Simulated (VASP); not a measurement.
# Gap, carriers and strain in SnBr2 (P-3m1), part 3 of 3

Aim: the gap of SnBr2, the masses at its band edges and their response to strain. The start is a computed cell from the Materials Project.

VASP 6.6.1, plane waves and PAW; the level of theory is named at each step.

So far, least gap on mesh and path (eV): step 3 (bands on a dense mesh, PBEsol) 1.75; step 5 (bands with spin-orbit coupling, PBEsol, spin-orbit coupling) 1.70; step 8 (bands on the mesh of the strain series, PBEsol) 1.75; step 10 (bands of the strained cell, strain hydrostatic -0.5 %, PBEsol) 1.76; step 16 (bands of the strained cell, strain along x 0.5 %, PBEsol) 1.74.

## 17. Strained cell, atoms relaxed

File INCAR:

```
SYSTEM = SnBr2
PREC = Accurate
ENCUT = 400
EDIFF = 1E-06
NELM = 100
ISMEAR = 0
SIGMA = 0.02
LREAL = .FALSE.
ALGO = Normal
GGA = PS
NBANDS = 20
LORBIT = 11
LWAVE = .FALSE.
LCHARG = .FALSE.
KPAR = 4
IBRION = 2
NSW = 30
ISIF = 2
EDIFFG = -0.003
```

File POSCAR:

```
SnBr2
1.0
    4.3298098040      0.0000000000      0.0000000000
   -2.1649049020      3.7309766566      0.0000000000
    0.0000000000      0.0000000000      6.5599050000
Sn Br
1 2
Direct
    0.0000000000      0.0000000000      0.5000000000
    0.6666666670      0.3333333330      0.2505099440
    0.3333333330      0.6666666670      0.7494900560
```

File KPOINTS:

```
Automatic mesh
0
Gamma
8 8 4
0 0 0
```

The projector-augmented-wave data sets are Sn_d and Br (PBE family, release 64).

Run with:

```bash
> mpirun -np 4 vasp_std
```

It took 32 s on 4 MPI ranks of Intel Xeon 6975P-C (Granite Rapids), shared host; peak memory 1.1 GiB; 2.1 min of CPU time.

## 18. Bands of the strained cell

Edit INCAR of step 17 so:

```diff
@@ -10,3 +10,3 @@
 GGA = PS
-NBANDS = 20
+NBANDS = 27
 LORBIT = 11
@@ -15,5 +15,2 @@
 KPAR = 4
-IBRION = 2
-NSW = 30
 ISIF = 2
-EDIFFG = -0.003
```

File POSCAR:

```
SnBr2
1.0
    4.3298098040      0.0000000000      0.0000000000
   -2.1649049020      3.7309766566      0.0000000000
    0.0000000000      0.0000000000      6.5599050000
Sn Br
1 2
Direct
    0.0000000000      0.0000000000      0.5000000000
    0.6661933474      0.3323866937      0.2494996612
    0.3338066526      0.6676133063      0.7505003388
```

KPOINTS is that of step 17.

File KPOINTS_OPT:

```
Line mode
16
Line-mode
Reciprocal
  0.00000000   0.00000000   0.00000000 GAMMA
  0.66834592  -0.33417296   0.00000000 X

  0.66834592  -0.33417296   0.00000000 X
  0.50000000   0.00000000   0.00000000 S

  0.50000000   0.00000000   0.00000000 S
  0.50000000   0.00000000   0.50000000 R

  0.50000000   0.00000000   0.50000000 R
  0.66834592  -0.33417296   0.50000000 A

  0.66834592  -0.33417296   0.50000000 A
  0.00000000   0.00000000   0.50000000 Z

  0.00000000   0.00000000   0.50000000 Z
  0.00000000   0.00000000   0.00000000 GAMMA

  0.00000000   0.00000000   0.00000000 GAMMA
  0.00000000   0.50000000   0.00000000 Y

  0.00000000   0.50000000   0.00000000 Y
  0.33165408   0.33417296   0.00000000 X1

  0.33165408   0.33417296   0.00000000 X1
  0.33165408   0.33417296   0.50000000 A1

  0.33165408   0.33417296   0.50000000 A1
  0.00000000   0.50000000   0.50000000 T

  0.00000000   0.50000000   0.50000000 T
  0.00000000   0.50000000   0.00000000 Y

  0.00000000   0.00000000   0.50000000 Z
  0.00000000   0.50000000   0.50000000 T
```

Run with:

```bash
> mpirun -np 4 vasp_std
```

Elapsed: 34 s, on 4 MPI ranks; peak memory 1.3 GiB.

The electronic bands at the labelled points (eV, zero at the valence-band top; v1 is the highest filled band, c1 the lowest empty one):

```csv
point,v4,v3,v2,v1,c1,c2,c3,c4
Γ,-1.83,-1.82,-1.42,-1.17,1.99,3.48,3.49,6.65
0.47 of the way,-2.09,-2.03,-1.50,-0.21,3.08,3.20,3.99,6.57
X,-2.96,-2.13,-2.12,-0.35,4.11,4.13,4.43,6.70
0.53 of the way,-2.82,-1.99,-1.95,-0.38,3.28,4.08,4.59,5.91
S,-2.83,-1.91,-1.67,-0.49,2.71,4.02,4.66,5.55
0.47 of the way,-2.69,-1.77,-1.75,-0.62,2.83,4.13,4.42,5.82
R,-2.41,-1.87,-1.82,-0.65,2.94,4.16,4.28,6.16
0.47 of the way,-2.76,-1.74,-1.64,-0.32,3.24,3.90,4.21,6.64
A,-3.20,-1.60,-1.59,0.00,3.52,3.54,4.30,7.71
0.47 of the way,-2.41,-1.81,-1.80,-0.24,3.12,3.68,4.12,6.62
Z,-1.94,-1.73,-1.72,-0.28,1.76,3.36,3.38,7.45
0.47 of the way,-1.92,-1.76,-1.75,-0.56,1.87,3.41,3.43,7.00
Γ,-1.83,-1.82,-1.42,-1.17,1.99,3.48,3.49,6.65
0.53 of the way,-2.55,-1.64,-1.56,-0.28,2.59,3.70,3.86,6.27
Y,-2.83,-1.92,-1.68,-0.51,2.69,4.00,4.67,5.56
0.53 of the way,-2.81,-2.05,-1.97,-0.39,3.38,4.09,4.58,6.00
X1,-2.96,-2.13,-2.12,-0.35,4.11,4.13,4.43,6.70
0.53 of the way,-3.10,-1.82,-1.81,-0.15,3.78,3.80,4.36,7.07
A1,-3.20,-1.60,-1.59,0.00,3.52,3.54,4.30,7.71
0.47 of the way,-2.83,-1.72,-1.62,-0.27,3.27,3.82,4.21,6.77
T,-2.39,-1.89,-1.82,-0.67,2.91,4.15,4.26,6.17
0.47 of the way,-2.64,-1.79,-1.76,-0.66,2.83,4.14,4.37,5.89
Y,-2.83,-1.92,-1.68,-0.51,2.69,4.00,4.67,5.56
jump to Z,-1.94,-1.73,-1.72,-0.28,1.76,3.36,3.38,7.45
0.47 of the way,-2.18,-2.04,-1.77,-0.35,2.70,3.81,3.84,6.57
T,-2.39,-1.89,-1.82,-0.67,2.91,4.15,4.26,6.17
```

Of the projections kept (Sn, Br), the largest for each band there; the rest of the weight can lie on other orbitals:

```csv
point,v4,v3,v2,v1,c1,c2,c3,c4
Γ,Br 0.97,Br 0.97,Br 0.95,Br 0.68,Sn 0.77,Sn 0.80,Sn 0.81,Br 0.55
X,Br 0.81,Br 0.97,Br 0.97,Br 0.68,Sn 0.52,Sn 0.52,Sn 0.61,Br 0.77
S,Br 0.84,Br 0.96,Br 0.97,Br 0.67,Sn 0.66,Sn 0.68,Sn 0.53,Br 0.62
R,Br 0.85,Br 0.97,Br 0.95,Br 0.67,Sn 0.54,Sn 0.64,Sn 0.66,Br 0.58
A,Br 0.82,Br 0.98,Br 0.98,Br 0.70,Sn 0.60,Sn 0.60,Sn 0.63,Br 0.84
Z,Br 0.91,Br 0.97,Br 0.97,Br 0.72,Sn 0.81,Sn 0.82,Sn 0.82,Br 0.61
```

For the least gap on mesh and path, step 8 gave 1.75 eV; this run, with strain along y -0.5 %, gives 1.76 eV.

## 19. Strained cell, atoms relaxed

Edit INCAR of step 18 so:

```diff
@@ -10,3 +10,3 @@
 GGA = PS
-NBANDS = 27
+NBANDS = 20
 LORBIT = 11
@@ -15,2 +15,5 @@
 KPAR = 4
+IBRION = 2
+NSW = 30
 ISIF = 2
+EDIFFG = -0.003
```

File POSCAR:

```
SnBr2
1.0
    4.3298098040      0.0000000000      0.0000000000
   -2.1649049020      3.7684739094      0.0000000000
    0.0000000000      0.0000000000      6.5599050000
Sn Br
1 2
Direct
    0.0000000000      0.0000000000      0.5000000000
    0.6666666670      0.3333333330      0.2505099440
    0.3333333330      0.6666666670      0.7494900560
```

KPOINTS is that of step 18.

Run with:

```bash
> mpirun -np 4 vasp_std
```

The job ended after 33 s (4 MPI ranks; peak memory 1.1 GiB; 2.1 min of CPU time).

## 20. Bands of the strained cell

Edit INCAR of step 19 so:

```diff
@@ -10,3 +10,3 @@
 GGA = PS
-NBANDS = 20
+NBANDS = 27
 LORBIT = 11
@@ -15,5 +15,2 @@
 KPAR = 4
-IBRION = 2
-NSW = 30
 ISIF = 2
-EDIFFG = -0.003
```

File POSCAR:

```
SnBr2
1.0
    4.3298098040      0.0000000000      0.0000000000
   -2.1649049020      3.7684739094      0.0000000000
    0.0000000000      0.0000000000      6.5599050000
Sn Br
1 2
Direct
    0.0000000000      0.0000000000      0.5000000000
    0.6671156832      0.3342313654      0.2515274471
    0.3328843168      0.6657686346      0.7484725529
```

KPOINTS is that of step 19.

File KPOINTS_OPT:

```
Line mode
16
Line-mode
Reciprocal
  0.00000000   0.00000000   0.00000000 GAMMA
 -0.66501242   0.33250621   0.00000000 X

 -0.66501242   0.33250621   0.00000000 X
 -0.50000000   0.00000000   0.00000000 S

 -0.50000000   0.00000000   0.00000000 S
 -0.50000000   0.00000000   0.50000000 R

 -0.50000000   0.00000000   0.50000000 R
 -0.66501242   0.33250621   0.50000000 A

 -0.66501242   0.33250621   0.50000000 A
  0.00000000   0.00000000   0.50000000 Z

  0.00000000   0.00000000   0.50000000 Z
  0.00000000   0.00000000   0.00000000 GAMMA

  0.00000000   0.00000000   0.00000000 GAMMA
  0.00000000  -0.50000000   0.00000000 Y

  0.00000000  -0.50000000   0.00000000 Y
 -0.33498758  -0.33250621   0.00000000 X1

 -0.33498758  -0.33250621   0.00000000 X1
 -0.33498758  -0.33250621   0.50000000 A1

 -0.33498758  -0.33250621   0.50000000 A1
  0.00000000  -0.50000000   0.50000000 T

  0.00000000  -0.50000000   0.50000000 T
  0.00000000  -0.50000000   0.00000000 Y

  0.00000000   0.00000000   0.50000000 Z
  0.00000000  -0.50000000   0.50000000 T
```

Run with:

```bash
> mpirun -np 4 vasp_std
```

It took 34 s on 4 MPI ranks; peak memory 1.3 GiB; 2.2 min of CPU time.

The run ends at a pressure of -0.37 GPa, with forces up to 0.0023 eV/Å.

## 21. Strained cell, atoms relaxed

Edit INCAR of step 20 so:

```diff
@@ -10,3 +10,3 @@
 GGA = PS
-NBANDS = 27
+NBANDS = 20
 LORBIT = 11
@@ -15,2 +15,5 @@
 KPAR = 4
+IBRION = 2
+NSW = 30
 ISIF = 2
+EDIFFG = -0.003
```

File POSCAR:

```
SnBr2
1.0
    4.3298098040      0.0000000000      0.0000000000
   -2.1649049020      3.7497252830      0.0000000000
    0.0000000000      0.0000000000      6.5271054750
Sn Br
1 2
Direct
    0.0000000000      0.0000000000      0.5000000000
    0.6666666670      0.3333333330      0.2505099440
    0.3333333330      0.6666666670      0.7494900560
```

KPOINTS is that of step 20.

Run with:

```bash
> mpirun -np 4 vasp_std
```

Elapsed: 15 s, on 4 MPI ranks; peak memory 0.84 GiB; 58 s of CPU time.

## 22. Bands of the strained cell

Edit INCAR of step 21 so:

```diff
@@ -10,3 +10,3 @@
 GGA = PS
-NBANDS = 20
+NBANDS = 27
 LORBIT = 11
@@ -15,5 +15,2 @@
 KPAR = 4
-IBRION = 2
-NSW = 30
 ISIF = 2
-EDIFFG = -0.003
```

File POSCAR:

```
SnBr2
1.0
    4.3298098040      0.0000000000      0.0000000000
   -2.1649049020      3.7497252830      0.0000000000
    0.0000000000      0.0000000000      6.5271054750
Sn Br
1 2
Direct
    0.0000000000      0.0000000000      0.5000000000
    0.6666666670      0.3333333330      0.2493171796
    0.3333333330      0.6666666670      0.7506828204
```

KPOINTS is that of step 21.

File KPOINTS_OPT:

```
Line mode
16
Line-mode
Reciprocal
  0.00000000   0.00000000   0.00000000 GAMMA
  0.50000000   0.00000000   0.00000000 M

  0.50000000   0.00000000   0.00000000 M
  0.33333333   0.33333333   0.00000000 K

  0.33333333   0.33333333   0.00000000 K
  0.00000000   0.00000000   0.00000000 GAMMA

  0.00000000   0.00000000   0.00000000 GAMMA
  0.00000000   0.00000000   0.50000000 A

  0.00000000   0.00000000   0.50000000 A
  0.50000000   0.00000000   0.50000000 L

  0.50000000   0.00000000   0.50000000 L
  0.33333333   0.33333333   0.50000000 H

  0.33333333   0.33333333   0.50000000 H
  0.00000000   0.00000000   0.50000000 A

  0.50000000   0.00000000   0.50000000 L
  0.50000000   0.00000000   0.00000000 M

  0.33333333   0.33333333   0.00000000 K
  0.33333333   0.33333333   0.50000000 H
```

Run with:

```bash
> mpirun -np 4 vasp_std
```

Wall time 23 s (4 MPI ranks); peak memory 0.97 GiB.

The run ends at a pressure of -0.30 GPa, with forces up to 0.0010 eV/Å.

## 23. Strained cell, atoms relaxed

Edit INCAR of step 22 so:

```diff
@@ -10,3 +10,3 @@
 GGA = PS
-NBANDS = 27
+NBANDS = 20
 LORBIT = 11
@@ -15,2 +15,5 @@
 KPAR = 4
+IBRION = 2
+NSW = 30
 ISIF = 2
+EDIFFG = -0.003
```

File POSCAR:

```
SnBr2
1.0
    4.3298098040      0.0000000000      0.0000000000
   -2.1649049020      3.7497252830      0.0000000000
    0.0000000000      0.0000000000      6.5927045250
Sn Br
1 2
Direct
    0.0000000000      0.0000000000      0.5000000000
    0.6666666670      0.3333333330      0.2505099440
    0.3333333330      0.6666666670      0.7494900560
```

KPOINTS is that of step 22.

Run with:

```bash
> mpirun -np 4 vasp_std
```

Run time: 15 s. Hardware: 4 MPI ranks; peak memory 0.86 GiB.

## 24. Bands of the strained cell

Edit INCAR of step 23 so:

```diff
@@ -10,3 +10,3 @@
 GGA = PS
-NBANDS = 20
+NBANDS = 27
 LORBIT = 11
@@ -15,5 +15,2 @@
 KPAR = 4
-IBRION = 2
-NSW = 30
 ISIF = 2
-EDIFFG = -0.003
```

File POSCAR:

```
SnBr2
1.0
    4.3298098040      0.0000000000      0.0000000000
   -2.1649049020      3.7497252830      0.0000000000
    0.0000000000      0.0000000000      6.5927045250
Sn Br
1 2
Direct
    0.0000000000      0.0000000000      0.5000000000
    0.6666666670      0.3333333330      0.2516999771
    0.3333333330      0.6666666670      0.7483000229
```

KPOINTS is that of step 23.

KPOINTS_OPT is that of step 22.

Run with:

```bash
> mpirun -np 4 vasp_std
```

It took 30 s on 4 MPI ranks; peak memory 0.95 GiB; 99 s of CPU time.

Electronic bands along the path, in eV, zero at the valence-band top; v1 is the highest filled band, c1 the lowest empty one:

```csv
point,v4,v3,v2,v1,c1,c2,c3,c4
Γ,-1.81,-1.81,-1.41,-1.16,1.98,3.48,3.48,6.60
0.47 of the way,-2.44,-1.63,-1.50,-0.28,2.59,3.47,3.81,6.49
M,-2.80,-1.88,-1.67,-0.50,2.72,4.03,4.67,5.60
0.47 of the way,-2.79,-1.97,-1.91,-0.38,3.28,4.09,4.60,5.94
K,-2.94,-2.08,-2.08,-0.33,4.13,4.13,4.42,6.70
0.53 of the way,-2.08,-2.02,-1.49,-0.22,3.09,3.17,4.00,6.58
Γ,-1.81,-1.81,-1.41,-1.16,1.98,3.48,3.48,6.60
0.53 of the way,-1.92,-1.76,-1.76,-0.58,1.87,3.41,3.41,6.96
A,-1.94,-1.73,-1.73,-0.31,1.76,3.37,3.37,7.49
0.47 of the way,-2.17,-2.01,-1.75,-0.34,2.71,3.79,3.85,6.57
L,-2.39,-1.86,-1.80,-0.65,2.94,4.18,4.28,6.18
0.53 of the way,-2.81,-1.70,-1.61,-0.25,3.31,3.84,4.23,6.78
H,-3.17,-1.59,-1.59,0.00,3.57,3.57,4.30,7.72
0.53 of the way,-2.26,-1.85,-1.79,-0.26,2.96,3.63,4.05,6.61
A,-1.94,-1.73,-1.73,-0.31,1.76,3.37,3.37,7.49
jump to L,-2.39,-1.86,-1.80,-0.65,2.94,4.18,4.28,6.18
0.53 of the way,-2.66,-1.75,-1.75,-0.62,2.83,4.14,4.44,5.85
M,-2.80,-1.88,-1.67,-0.50,2.72,4.03,4.67,5.60
jump to K,-2.94,-2.08,-2.08,-0.33,4.13,4.13,4.42,6.70
0.47 of the way,-3.05,-1.85,-1.85,-0.18,3.87,3.87,4.37,6.99
H,-3.17,-1.59,-1.59,0.00,3.57,3.57,4.30,7.72
```

Of the projections kept (Sn, Br), the largest for each band there; the rest of the weight can lie on other orbitals:

```csv
point,v4,v3,v2,v1,c1,c2,c3,c4
Γ,Br 0.97,Br 0.97,Br 0.95,Br 0.68,Sn 0.78,Sn 0.80,Sn 0.80,Br 0.55
M,Br 0.87,Br 0.96,Br 0.97,Br 0.67,Sn 0.66,Sn 0.68,Sn 0.53,Br 0.63
K,Br 0.81,Br 0.98,Br 0.98,Br 0.68,Sn 0.52,Sn 0.52,Sn 0.61,Br 0.77
Γ,Br 0.97,Br 0.97,Br 0.95,Br 0.68,Sn 0.78,Sn 0.80,Sn 0.80,Br 0.55
A,Br 0.91,Br 0.97,Br 0.97,Br 0.72,Sn 0.81,Sn 0.82,Sn 0.82,Br 0.60
L,Br 0.85,Br 0.97,Br 0.96,Br 0.67,Sn 0.55,Sn 0.64,Sn 0.65,Br 0.58
```

For the least gap on mesh and path, step 8 gave 1.75 eV; this run, with strain along z 0.5 %, gives 1.76 eV.

## 25. Deformation of the gap

This step: gap under strain, PBEsol; plane waves and PAW (VASP 6.6.1).

The slopes are differences of the gaps above.

Derived from the runs above.

Where slopes are missing, an edge lies between the mesh points, and the path need not meet all the copies that this strain parts, so a lower one can be missed; linear strain along the axis, or along all three, without spin-orbit coupling; gaps are the least on mesh and path; a direction without two finished runs is left out; the two slopes differ by curvature, or where strain splits an edge or moves it to another point. Gap under strain:

```csv
strain,gap at -0.5 % (eV),gap unstrained (eV),gap at +0.5 % (eV),slope under compression (eV per unit strain),slope under tension (eV per unit strain)
hydrostatic,1.76,1.752,1.743,-1.76,-1.8
along x,1.762,1.752,1.742,-,-
along y,1.762,1.752,1.742,-,-
along z,1.741,1.752,1.762,2.06,1.98
```

## 26. Orbitals for bands with HSE06

This step: PBE; plane waves and PAW (Sn_d, Br) (VASP 6.6.1).

The hybrid starts from PBE orbitals, which saves many expensive cycles.

File INCAR:

```
SYSTEM = SnBr2
PREC = Accurate
ENCUT = 400
EDIFF = 1E-05
NELM = 100
ISMEAR = 0
SIGMA = 0.02
LREAL = .FALSE.
ALGO = Normal
GGA = PE
NBANDS = 20
LORBIT = 11
LWAVE = .TRUE.
LCHARG = .FALSE.
KPAR = 4
```

File POSCAR:

```
SnBr2
1.0
    4.3298098040      0.0000000000      0.0000000000
   -2.1649049020      3.7497252830      0.0000000000
    0.0000000000      0.0000000000      6.5599050000
Sn Br
1 2
Direct
    0.0000000000      0.0000000000      0.5000000000
    0.6666666670      0.3333333330      0.2505099440
    0.3333333330      0.6666666670      0.7494900560
```

File KPOINTS:

```
Automatic mesh
0
Gamma
4 4 2
0 0 0
```

Run with:

```bash
> mpirun -np 4 vasp_std
```

The job ended after 5 s (4 MPI ranks; peak memory 0.67 GiB).

A gap read on the k-mesh alone can miss the band edges.

This step gave:

```
bands                          : 20
irreducible k-points           : 8
free energy (TOTEN)            : -9.442 eV
Fermi energy                   : 1.416 eV
pressure                       : 1.457 GPa
valence top at k               : 0.25, 0.25, 0.5
gap on the k-mesh              : 1.994 eV
least direct gap on the k-mesh : 2.150 eV
```

Force by atom:

```csv
atom,x (eV/Å),y (eV/Å),z (eV/Å),size
Sn1,0.000,0.000,0.000,0.000
Br2,0.000,0.000,-0.194,0.194
Br3,0.000,0.000,0.194,0.194
```

At this level the gap is 1.99 eV on the k-mesh of the self-consistent run, which can miss the band edges.

## 27. Bands with HSE06

This step: HSE06; plane waves and PAW (Sn_d, Br) (VASP 6.6.1).

A quarter of screened exact exchange corrects much of the semilocal gap error; its cost forces a coarser mesh.

File INCAR:

```
SYSTEM = SnBr2
PREC = Accurate
ENCUT = 400
EDIFF = 1E-06
NELM = 100
ISMEAR = 0
SIGMA = 0.02
LREAL = .FALSE.
ALGO = Normal
LHFCALC = .TRUE.
AEXX = 0.25
GGA = PE
HFSCREEN = 0.2
LASPH = .TRUE.
NBANDS = 20
PRECFOCK = Fast
LORBIT = 11
LWAVE = .FALSE.
LCHARG = .FALSE.
KPAR = 4
ISIF = 2
```

POSCAR is that of step 26.

KPOINTS is that of step 26.

Edit KPOINTS_OPT of step 24 so:

```diff
@@ -1,3 +1,3 @@
 Line mode
-16
+8
 Line-mode
```

The run starts from files that an earlier step left in the folder.

Run with:

```bash
> mpirun -np 4 vasp_std
```

Wall time 4 min (4 MPI ranks); peak memory 1.2 GiB; 13 min of CPU time.

The k-mesh is coarse for exact exchange; levels may shift by about 0.1 eV on a finer one.

Numbers from this step:

```yaml
scf_cycles: 9
free_energy_toten: -11.46 eV
fermi_energy: 0.8646 eV
pressure: 0.8271 GPa
least_gap_on_mesh_and_path: 2.617 eV
least_direct_gap_on_mesh_and_path: 2.929 eV
valence_top_at_k: 0.3333, 0.3333, 0.5
```

The electronic bands at the labelled points (eV, zero at the valence-band top; v1 is the highest filled band, c1 the lowest empty one):

```csv
point,v4,v3,v2,v1,c1,c2,c3,c4
Γ,-2.16,-2.16,-1.69,-1.19,2.84,4.35,4.35,7.63
0.43 of the way,-2.75,-1.95,-1.78,-0.33,3.45,4.23,4.67,7.59
M,-3.19,-2.21,-1.99,-0.52,3.58,4.93,5.64,6.51
0.43 of the way,-3.16,-2.27,-2.24,-0.42,4.09,4.99,5.58,6.81
K,-3.30,-2.44,-2.44,-0.35,5.07,5.07,5.37,7.64
0.43 of the way,-2.58,-2.47,-1.89,-0.24,4.17,4.35,5.07,7.48
Γ,-2.16,-2.16,-1.69,-1.19,2.84,4.35,4.35,7.63
0.43 of the way,-2.16,-2.10,-2.10,-0.72,2.76,4.30,4.30,7.88
A,-2.28,-2.06,-2.06,-0.31,2.62,4.23,4.23,8.50
0.43 of the way,-2.46,-2.36,-2.08,-0.34,3.50,4.61,4.68,7.61
L,-2.71,-2.20,-2.12,-0.68,3.80,5.10,5.20,7.16
0.43 of the way,-3.04,-2.06,-1.96,-0.37,4.08,4.86,5.14,7.57
H,-3.55,-1.90,-1.90,0.00,4.46,4.46,5.24,8.69
0.57 of the way,-2.54,-2.22,-2.12,-0.29,3.73,4.49,4.89,7.60
A,-2.28,-2.06,-2.06,-0.31,2.62,4.23,4.23,8.50
jump to L,-2.71,-2.20,-2.12,-0.68,3.80,5.10,5.20,7.16
0.57 of the way,-3.04,-2.09,-2.07,-0.62,3.68,5.03,5.42,6.76
M,-3.19,-2.21,-1.99,-0.52,3.58,4.93,5.64,6.51
jump to K,-3.30,-2.44,-2.44,-0.35,5.07,5.07,5.37,7.64
0.57 of the way,-3.46,-2.09,-2.09,-0.13,4.68,4.68,5.29,8.08
H,-3.55,-1.90,-1.90,0.00,4.46,4.46,5.24,8.69
```

Of the projections kept (Sn, Br), the largest for each band there; the rest of the weight can lie on other orbitals:

```csv
point,v4,v3,v2,v1,c1,c2,c3,c4
Γ,Br 0.97,Br 0.97,Br 0.96,Br 0.63,Sn 0.79,Sn 0.82,Sn 0.82,Br 0.55
M,Br 0.89,Br 0.96,Br 0.97,Br 0.63,Sn 0.68,Sn 0.70,Sn 0.55,Br 0.62
K,Br 0.83,Br 0.98,Br 0.98,Br 0.65,Sn 0.55,Sn 0.55,Sn 0.63,Br 0.77
Γ,Br 0.97,Br 0.97,Br 0.96,Br 0.63,Sn 0.79,Sn 0.82,Sn 0.82,Br 0.55
A,Br 0.92,Br 0.97,Br 0.97,Br 0.68,Sn 0.81,Sn 0.83,Sn 0.83,Br 0.61
L,Br 0.87,Br 0.97,Br 0.96,Br 0.64,Sn 0.57,Sn 0.66,Sn 0.68,Br 0.58
```

Force by atom:

```csv
atom,x (eV/Å),y (eV/Å),z (eV/Å),size
Sn1,0.0000,0.0000,0.0000,0.0000
Br2,0.0000,0.0000,-0.0679,0.0679
Br3,0.0000,0.0000,0.0679,0.0679
```

At this level the gap is 2.62 eV.

## 28. Outcome

* gap, PBEsol: 1.75 eV
* gap with spin-orbit coupling: 1.70 eV
* gap, HSE06 without spin-orbit coupling: 2.62 eV
* electron masses, over the table's valid entries, with spin-orbit coupling: 0.30 to 1.4 electron masses
* hole masses, over the table's valid entries, with spin-orbit coupling: 0.88 to 1.1 electron masses
* mean electronic dielectric constant: 5.02

In this P-3m1 structure the PBEsol gap is 1.75 eV and indirect; the smallest direct gap is 2.06 eV. Spin-orbit coupling changes the gap by -47 meV on the same mesh. HSE06, on a coarser mesh, gives 2.62 eV, 0.86 eV more. The masses of the two step lengths differ by up to 2 %, so the edges with valid masses are near parabolic there; other directions were not tested. Stretching all axes by 0.5 % moves the gap by -9 meV. Where a small direct gap sets a mass, a semilocal functional that makes the gap too small makes the mass too light; phonons, excitons and temperature are left out.

[Lines on the potential files, build, host, timing and source positions are cut from VASP's logs without a mark.]

[Logs are printed without paths, hosts, clocks, repeated set-up lines and the standing remarks that a program may print on its own settings, such as how far it seeks lower states.]

[Hosts, paths, dates, database ids (printed as entryN), source tags and the programs' standing remarks are cut or masked in the printed files.]

[In band tables of VASP the shares of atoms and orbitals are scaled to a sum of 1 inside the atoms' spheres.]

[Gaps and slopes under strain along one axis are those of the sampled path and mesh points; where strain splits equal valleys, another of them can be the edge.]
